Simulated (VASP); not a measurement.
# TeAs (I4/mmm) in VASP: further runs

Runs on TeAs. Level: r2SCAN. Tasks: single point.

All numbers are computed with VASP 6.6.1; they aren't measurements. Logs are shortened: lines on timing, memory, paths and dates and some standing lists are left out, and cuts for length are marked.

## (1) The cell of the first run

Symmetry: I4/mmm, No. 139, tetragonal system. The conventional cell has a = 4.197 Å, b = 4.197 Å, c = 6.714 Å, α = 90.00°, β = 90.00°, γ = 90.00°. Within 3.9 Å of Te (site symmetry 4/mmm) lie 6 As at 2.97 to 3.36 Å. Within 3.9 Å of As (site symmetry 4/mmm) lie 6 Te at 2.97 to 3.36 Å.

## (2) Single point, r2SCAN (strain +0.1312 x Voigt [0, 1, 0, 0, 0, 0])

POSCAR reads:

```
TeAs
1.0
    0.0000000000      3.3570249104      2.9676670000
    2.9676670000      0.0000000000      2.9676670000
    2.9676670000      3.3570249104      0.0000000000
Te As
1 1
Direct
    0.5000000000      0.5000000000      0.5000000000
    0.0000000000      0.0000000000      0.0000000000
```

INCAR.step1 reads:

```
  ALGO = Normal
  EDIFF = 1E-4
  ENCUT = 520
  GGA = PE
  ISMEAR = 0
  LASPH = T
  LCHARG = F
  LREAL = F
  LWAVE = T
  NBANDS = 12
  NELM = 80
  PREC = Accurate
  SIGMA = 0.15
```

INCAR.step2 reads:

```
  ALGO = Normal
  EDIFF = 1E-6
  ENCUT = 520
  ISIF = 2
  ISMEAR = 0
  ISTART = 1
  LASPH = T
  LCHARG = F
  LMIXTAU = T
  LREAL = F
  LWAVE = F
  METAGGA = R2SCAN
  NBANDS = 12
  NELM = 80
  PREC = Accurate
  SIGMA = 0.15
```

KPOINTS reads:

```
k-points
0
Gamma
  14 14 14
```

Potentials or basis: VASP PAW PBE potentials, release 64 (Te, As).

Command:

```sh
> cat potpaw_PBE.64/Te/POTCAR potpaw_PBE.64/As/POTCAR > POTCAR
> cp INCAR.step1 INCAR
> mpirun -np 1 vasp_std > vasp.out
> cp INCAR.step2 INCAR
> mpirun -np 1 vasp_std > vasp.out
```

OUTCAR:

```text
EDIFF = 1E-6
   ENCUT = 520
   ISIF = 2
   ISMEAR = 0
   ISTART = 1
   LASPH = T
   LREAL = F
   METAGGA = R2SCAN
   NELM = 80
   PREC = Accurate

 ion  position               nearest neighbor table
   1  0.500  0.500  0.500-   2 2.97   2 2.97   2 2.97   2 2.97
   2  0.000  0.000  0.000-   1 2.97   1 2.97   1 2.97   1 2.97

  LATTYP: Found a body centered tetragonal cell.
 ALAT       =     4.1969149200
 C/A-ratio  =     1.5997583818

  Lattice vectors:

 A1 = (   0.0000000000,  -3.3570249104,   2.9676670000)
 A2 = (   0.0000000000,  -3.3570249104,  -2.9676670000)
 A3 = (   2.9676670000,   3.3570249104,   0.0000000000)

Analysis of symmetry for initial positions (statically):
=====================================================================
 Subroutine PRICEL returns:
 Original cell was already a primitive cell.

 Routine SETGRP: Setting up the symmetry group for a
 body centered tetragonal supercell.

 Subroutine GETGRP returns: Found 16 space group operations
 (whereof 16 operations were pure point group operations)
 out of a pool of 16 trial point group operations.

The static configuration has the point symmetry D_4h.

Analysis of symmetry for dynamics (positions and initial velocities):
=====================================================================
 Subroutine PRICEL returns:
 Original cell was already a primitive cell.

 Routine SETGRP: Setting up the symmetry group for a
 body centered tetragonal supercell.

 Subroutine GETGRP returns: Found 16 space group operations
 (whereof 16 operations were pure point group operations)
 out of a pool of 16 trial point group operations.

The dynamic configuration has the point symmetry D_4h.

 Subroutine INISYM returns: Found 16 space group operations
 (whereof 16 operations are pure point group operations),
 and found     1 'primitive' translations

----------------------------------------------------------------------------------------

                                     Primitive cell

  volume of cell :      59.1310

  direct lattice vectors                    reciprocal lattice vectors
     0.000000000  3.357024910  2.967667000    -0.168482515  0.148941403  0.168482515
     2.967667000  0.000000000  2.967667000     0.168482515 -0.148941403  0.168482515
     2.967667000  3.357024910  0.000000000     0.168482515  0.148941403 -0.168482515

  length of vectors
     4.480699016  4.196914920  4.480699016     0.280991561  0.280991561  0.280991561

  position of ions in fractional coordinates (direct lattice)
     0.500000000  0.500000000  0.500000000
     0.000000000  0.000000000  0.000000000

  ion indices of the primitive-cell ions
   primitive index   ion index
                 1           1
                 2           2

----------------------------------------------------------------------------------------

 KPOINTS: k-points

Automatic generation of k-mesh.
 Grid dimensions read from file:
 generate k-points for:   14   14   14

 Generating k-lattice:

  Cartesian coordinates                     Fractional coordinates (reciprocal lattice)
    -0.012034465  0.010638672  0.012034465     0.071428571  0.000000000  0.000000000
     0.012034465 -0.010638672  0.012034465    -0.000000000  0.071428571 -0.000000000
     0.012034465  0.010638672 -0.012034465     0.000000000  0.000000000  0.071428571

  Length of vectors
     0.020070826  0.020070826  0.020070826

  Shift w.r.t. Gamma in fractional coordinates (k-lattice)
     0.000000000  0.000000000  0.000000000

 Subroutine IBZKPT returns following result:
 ===========================================

 Found    244 irreducible k-points:

 Following reciprocal coordinates:
            Coordinates               Weight
  0.000000  0.000000  0.000000      1.000000
  0.071429  0.000000  0.000000      8.000000
  0.142857  0.000000 -0.000000      8.000000
  0.214286  0.000000  0.000000      8.000000
  0.285714  0.000000  0.000000      8.000000
  0.357143  0.000000  0.000000      8.000000
[... 16 lines left out ...]
  0.214286  0.142857  0.000000     16.000000
  0.285714  0.142857  0.000000     16.000000
 [... further k-points ...]
   k-points           NKPTS =    244   k-points in BZ     NKDIM =    244   number of bands    NBANDS=     12
   number of dos      NEDOS =    301   number of ions     NIONS =      2
   total plane-waves  NPLWV =  41472
   dimension x,y,z NGX =    36 NGY =   32 NGZ =   36
   dimension x,y,z NGXF=    72 NGYF=   64 NGZF=   72
   ions per type =               1   1
   NGX,Y,Z   is equivalent  to a cutoff of  13.36, 12.68, 13.36 a.u.
   NGXF,Y,Z  is equivalent  to a cutoff of  26.71, 25.35, 26.71 a.u.
 SYSTEM =  unknown system
   PREC   = accura    normal or accurate (medium, high low for compatibility)
   ISTART =      1    job   : 0-new  1-cont  2-samecut
   ICHARG =      0    charge: 1-file 2-atom 10-const
   ISPIN  =      1    spin polarized calculation?
   LNONCOLLINEAR =      F non collinear calculations
   LSORBIT =      F    spin-orbit coupling
   LASPH  =      T    aspherical Exc in radial PAW
   ENCUT  =  520.0 eV  38.22 Ry    6.18 a.u.   8.33  7.80  8.33*2*pi/ulx,y,z
   NELM   =     80;   NELMIN=  2; NELMDL=  0     # of ELM steps
   EDIFF  = 0.1E-05   stopping-criterion for ELM
   LREAL  =      F    real-space projection
   EDIFFG = 0.1E-04   stopping-criterion for IOM
   NSW    =      0    number of steps for IOM
   IBRION =     -1    ionic relax: 0-MD 1-quasi-New 2-CG
   NFREE  =      0    steps in history (QN), initial steepest desc. (CG)
   ISIF   =      2    stress and relaxation
   ISYM   =      2    0-nonsym 1-usesym 2-fastsym
   POTIM  = 0.5000    time-step for ionic-motion
   TEBEG  =    0.0;   TEEND  =   0.0 temperature during run
   PSTRESS=    0.0 pullay stress
   NELECT =      11.0000    total number of electrons
   NUPDOWN=      -1.0000    fix difference up-down
   EMIN   =  10.00;   EMAX   =-10.00  energy-range for DOS
   EFERMI =   0.00;   METHOD = LEGACY
   ISMEAR =     0;   SIGMA  =   0.15  broadening in eV -4-tet -1-fermi 0-gaus
   EFERMI_NEDOS =   21; number of points for ismear=-14 and -15
   IALGO  =     38    algorithm
   IMIX   =      4    mixing-type and parameters
     AMIX     =   0.40;   BMIX     =  1.00
     AMIX_MAG =   1.60;   BMIX_MAG =  1.00
  volume/ion in A,a.u.               =      29.57       199.52
  Fermi-wavevector in a.u.,A,eV,Ry     =   0.934546  1.766036 11.883009  0.873377
  Thomas-Fermi vector in A             =   2.061362
   LORBIT       =      0    0 simple, 1 ext, 2 COOP (PROOUT), +10 PAW based schemes
   METAGGA = R2SCAN    functional components
   LHFCALC =     F    Hartree Fock is set to
   AEXX    =    0.0000 exact exchange contribution
   IVDW    =     0    specifies the selected vdW correction
   LEPSILON=     F    determine dielectric tensor
   LRPA    =     F    only Hartree local field effects (RPA)
 non-spin polarized calculation
 Gauss-broadening in eV      SIGMA  =   0.15
  energy-cutoff  :      520.00
  volume of cell :       59.13
 maximum number of plane-waves:      1613
 NGX is ok and might be reduce to    36
   NGX = 17   NGY = 15   NGZ = 17

 number of electron      10.9999999 magnetization

 Free energy of the ion-electron system (eV)
  ---------------------------------------------------
  ext. energy  EPLUGINS =         0.00000000
  ---------------------------------------------------
  free energy    TOTEN  =       -39.54907955 eV

  energy without entropy =      -39.53314020  energy(sigma->0) =      -39.54110988

 E-fermi :   4.7272     XC(G=0):  -9.6810

 val. band max:        4.7065073938   @ k =   0.2857   0.0714   0.0000
 cond. band min:       4.7298001186   @ k =   0.2857  -0.3571   0.2143
 fundamental gap:      0.0232927248
 Fermi energy:         4.7271821963

 k-point     1 :       0.0000    0.0000    0.0000
  band No.  band energies     occupation
      1      -9.1950      2.00000
      2      -2.7936      2.00000
      3       1.7653      2.00000
      4       1.7653      2.00000
      5       3.5513      2.00000
      6       5.0958      0.00051
      7       7.9659      0.00000
      8       7.9659      0.00000
      9       9.8066      0.00000
     10      10.6283      0.00000
     11      10.9286      0.00000
     12      10.9286      0.00000

 k-point     2 :       0.0714    0.0000    0.0000
  band No.  band energies     occupation
      1      -9.1439      2.00000
      2      -2.9555      2.00000
      3       1.7992      2.00000
      4       1.8621      2.00000
      5       3.5230      2.00000
      6       4.9929      0.01223
      7       7.7030      0.00000
      8       7.7658      0.00000
      9       9.9172      0.00000
     10      10.8458      0.00000
     11      10.8955      0.00000
     12      11.0176      0.00000

 k-point     3 :       0.1429    0.0000   -0.0000
  band No.  band energies     occupation
      1      -8.9915      2.00000
      2      -3.3909      2.00000
      3       1.9019      2.00000
      4       2.1101      2.00000
      5       3.4444      2.00000
      6       4.7328      0.95791
      7       7.0763      0.00000
      8       7.2635      0.00000
      9      10.2200      0.00000
     10      10.9442      0.00000
     11      11.2830      0.00000
     12      11.4522      0.00000

 k-point     4 :       0.2143    0.0000    0.0000
  band No.  band energies     occupation
      1      -8.7396      2.00000
      2      -3.9987      2.00000
      3       2.0754      2.00000
      4       2.4329      2.00000
      5       3.3337      2.00000
      6       4.4102      1.99719
      7       6.3178      0.00000
      8       6.6257      0.00000
      9      10.6343      0.00000
     10      11.3095      0.00000
     11      11.7209      0.00000
     12      12.3317      0.00000

 k-point     5 :       0.2857    0.0000    0.0000
  band No.  band energies     occupation
      1      -8.3923      2.00000
      2      -4.6911      2.00000
      3       2.3224      2.00000
      4       2.7762      2.00000
      5       3.2219      2.00000
      6       4.1026      2.00000
      7       5.5515      0.00000
      8       5.9650      0.00000
      9      11.1485      0.00000
     10      12.0314      0.00000
     11      12.3255      0.00000
     12      13.3670      0.00000
[... 228 lines left out ...]
      1      -9.0703      2.00000
      2      -3.1406      2.00000
      3       1.5733      2.00000
      4       2.1460      2.00000
      5       3.5854      2.00000
      6       4.6733      1.38837
      7       7.0961      0.00000
      8       8.0724      0.00000
      9       9.9381      0.00000
     10      10.7782      0.00000
     11      11.3631      0.00000
     12      11.4437      0.00000

 k-point    22 :       0.1429    0.1429    0.0000
  band No.  band energies     occupation
      1      -8.8825      2.00000
      2      -3.6254      2.00000
      3       1.2913      2.00000
      4       3.0371      2.00000
      5       3.3000      2.00000
      6       5.3050      0.00000
      7       5.3603      0.00000
      8       8.2387      0.00000
      9       9.8620      0.00000
     10      10.9487      0.00000
     11      10.9548      0.00000
     12      12.1317      0.00000

 k-point    23 :       0.2143    0.1429    0.0000
  band No.  band energies     occupation
      1      -8.6795      2.00000
      2      -4.0200      2.00000
      3       1.1721      2.00000
      4       2.8201      2.00000
      5       3.8619      2.00000
      6       4.4952      1.97125
      7       5.3869      0.00000
      8       8.1442      0.00000
      9       9.6408      0.00000
     10      11.3182      0.00000
     11      11.5914      0.00000
     12      12.7092      0.00000

 k-point    24 :       0.2857    0.1429    0.0000
  band No.  band energies     occupation
      1      -8.3811      2.00000
      2      -4.5468      2.00000
      3       1.2086      2.00000
      4       2.6179      2.00000
      5       3.4675      2.00000
      6       4.6820      1.32971
      7       5.2516      0.00000
      8       7.7183      0.00000
      9       9.7031      0.00000
     10      12.0443      0.00000
     11      12.4115      0.00000
     12      13.3532      0.00000

 [... further k-points ...]

------------------------ aborting loop because EDIFF is reached ----------------------------------------

  FORCE on cell =-STRESS in cart. coord.  units (eV):
  Direction    XX          YY          ZZ          XY          YZ          ZX
  --------------------------------------------------------------------------------------
  -------------------------------------------------------------------------------------
  Total       -1.4717045     -3.4288110     -1.4717045      0.0000000     -0.0000000      0.0000000
  in kB      -39.8764340    -92.9050314    -39.8764340      0.0000000     -0.0000000      0.0000000
  external PRESSURE =     -57.5526331 kB  Pullay stress =       0.0000000 kB

 VOLUME and BASIS-vectors are now :
 -----------------------------------------------------------------------------
  energy-cutoff  :      520.00
  volume of cell :       59.13
      direct lattice vectors                 reciprocal lattice vectors
     0.000000000  3.357024910  2.967667000    -0.168482515  0.148941403  0.168482515
     2.967667000  0.000000000  2.967667000     0.168482515 -0.148941403  0.168482515
     2.967667000  3.357024910  0.000000000     0.168482515  0.148941403 -0.168482515

 POSITION                                       TOTAL-FORCE (eV/Angst)
 -----------------------------------------------------------------------------------
      2.96767      3.35702      2.96767         0.000000      0.000000      0.000000
      0.00000      0.00000      0.00000         0.000000      0.000000     -0.000000
 -----------------------------------------------------------------------------------
    total drift:                                0.000000      0.000000      0.000000

  FREE ENERGIE OF THE ION-ELECTRON SYSTEM (eV)
  ---------------------------------------------------
  free  energy   TOTEN  =       -39.5490795539 eV

  energy  without entropy=      -39.5331401961  energy(sigma->0) =      -39.54110988
```

Wall time 7.7 min (1 thread of Intel Xeon 6975P-C (Granite Rapids), shared host); peak memory 0.34 GiB.

Results:

```yaml
Free_energy: -39.5491 eV
Pressure: -5.8 GPa
```

Caveat: the cell differs from its parent crystal (strain +0.1312 x Voigt [0, 1, 0, 0, 0, 0]); the PAW data sets were made with another functional, which shifts forces and pressure a little; spin-orbit coupling is left out, which moves the levels of the heavy elements.

## (3) Single point, r2SCAN (strain +0.1500 x Voigt [0, 1, 0, 0, 0, 0])

POSCAR reads:

```
TeAs
1.0
    0.0000000000      3.4128170500      2.9676670000
    2.9676670000      0.0000000000      2.9676670000
    2.9676670000      3.4128170500      0.0000000000
Te As
1 1
Direct
    0.5000000000      0.5000000000      0.5000000000
    0.0000000000      0.0000000000      0.0000000000
```

INCAR.step1 reads:

```
PREC     = Accurate       # precision mode
ENCUT    = 520            # plane-wave cutoff, eV
ISMEAR   = 0              # smearing method
SIGMA    = 0.15           # smearing width, eV
LREAL    = F              # projectors in reciprocal space
LASPH    = T              # aspherical terms in the spheres
NELM     = 60             # most SCF steps
NBANDS   = 12             # bands
GGA      = PE             # functional
ALGO     = Normal         # electronic algorithm
EDIFF    = 1E-4           # SCF threshold, eV
LWAVE    = T              # write WAVECAR
LCHARG   = F              # write CHGCAR
```

INCAR.step2 reads:

```
PREC     = Accurate       # precision mode
ENCUT    = 520            # plane-wave cutoff, eV
EDIFF    = 1E-7           # SCF threshold, eV
ISMEAR   = 0              # smearing method
SIGMA    = 0.15           # smearing width, eV
LREAL    = F              # projectors in reciprocal space
LASPH    = T              # aspherical terms in the spheres
NELM     = 60             # most SCF steps
ALGO     = Normal         # electronic algorithm
ISIF     = 2              # what is computed and relaxed
LWAVE    = F              # write WAVECAR
LCHARG   = F              # write CHGCAR
METAGGA  = R2SCAN         # meta-GGA
LMIXTAU  = T            
NBANDS   = 12             # bands
ISTART   = 1
```

KPOINTS reads:

```
regular mesh
0
Gamma
  14 14 14
```

Potentials or basis: VASP PAW PBE potentials, release 64 (Te, As).

Command:

```sh
> cat potpaw_PBE.64/Te/POTCAR potpaw_PBE.64/As/POTCAR > POTCAR
> cp INCAR.step1 INCAR
> mpirun -np 1 vasp_std > vasp.out
> cp INCAR.step2 INCAR
> mpirun -np 1 vasp_std > vasp.out
```

Run time: 7.7 min. Hardware: 1 thread of Intel Xeon 6975P-C (Granite Rapids), shared host; peak memory 0.35 GiB.

Results (log left out):

```
Free energy : -39.4925 eV
Pressure    : -6.0 GPa
```

Stress tensor (GPa, compression positive):
```
-4.46  0.00  0.00
 0.00 -9.12  0.00
 0.00  0.00 -4.46
```

Levels at points of the mesh, in eV from the Fermi level:
```
           k point  band 3  band 4  band 5  band 6  band 7  band 8
(0.00, 0.00, 0.00)   -2.98   -2.98   -1.00    0.17    3.31    3.31
(0.50, 0.00, 0.00)   -1.74   -1.34   -1.11   -0.89   -0.86   -0.17
(0.50, 0.50, 0.00)   -5.88   -4.89   -3.03    2.02    3.27    5.15
(0.50, 0.00, 0.50)   -5.29   -3.84   -3.84    3.40    3.83    4.10
```

Caveat: the cell differs from its parent crystal (strain +0.1500 x Voigt [0, 1, 0, 0, 0, 0]); the PAW data sets were made with another functional, which shifts forces and pressure a little; spin-orbit coupling is left out, which moves the levels of the heavy elements.
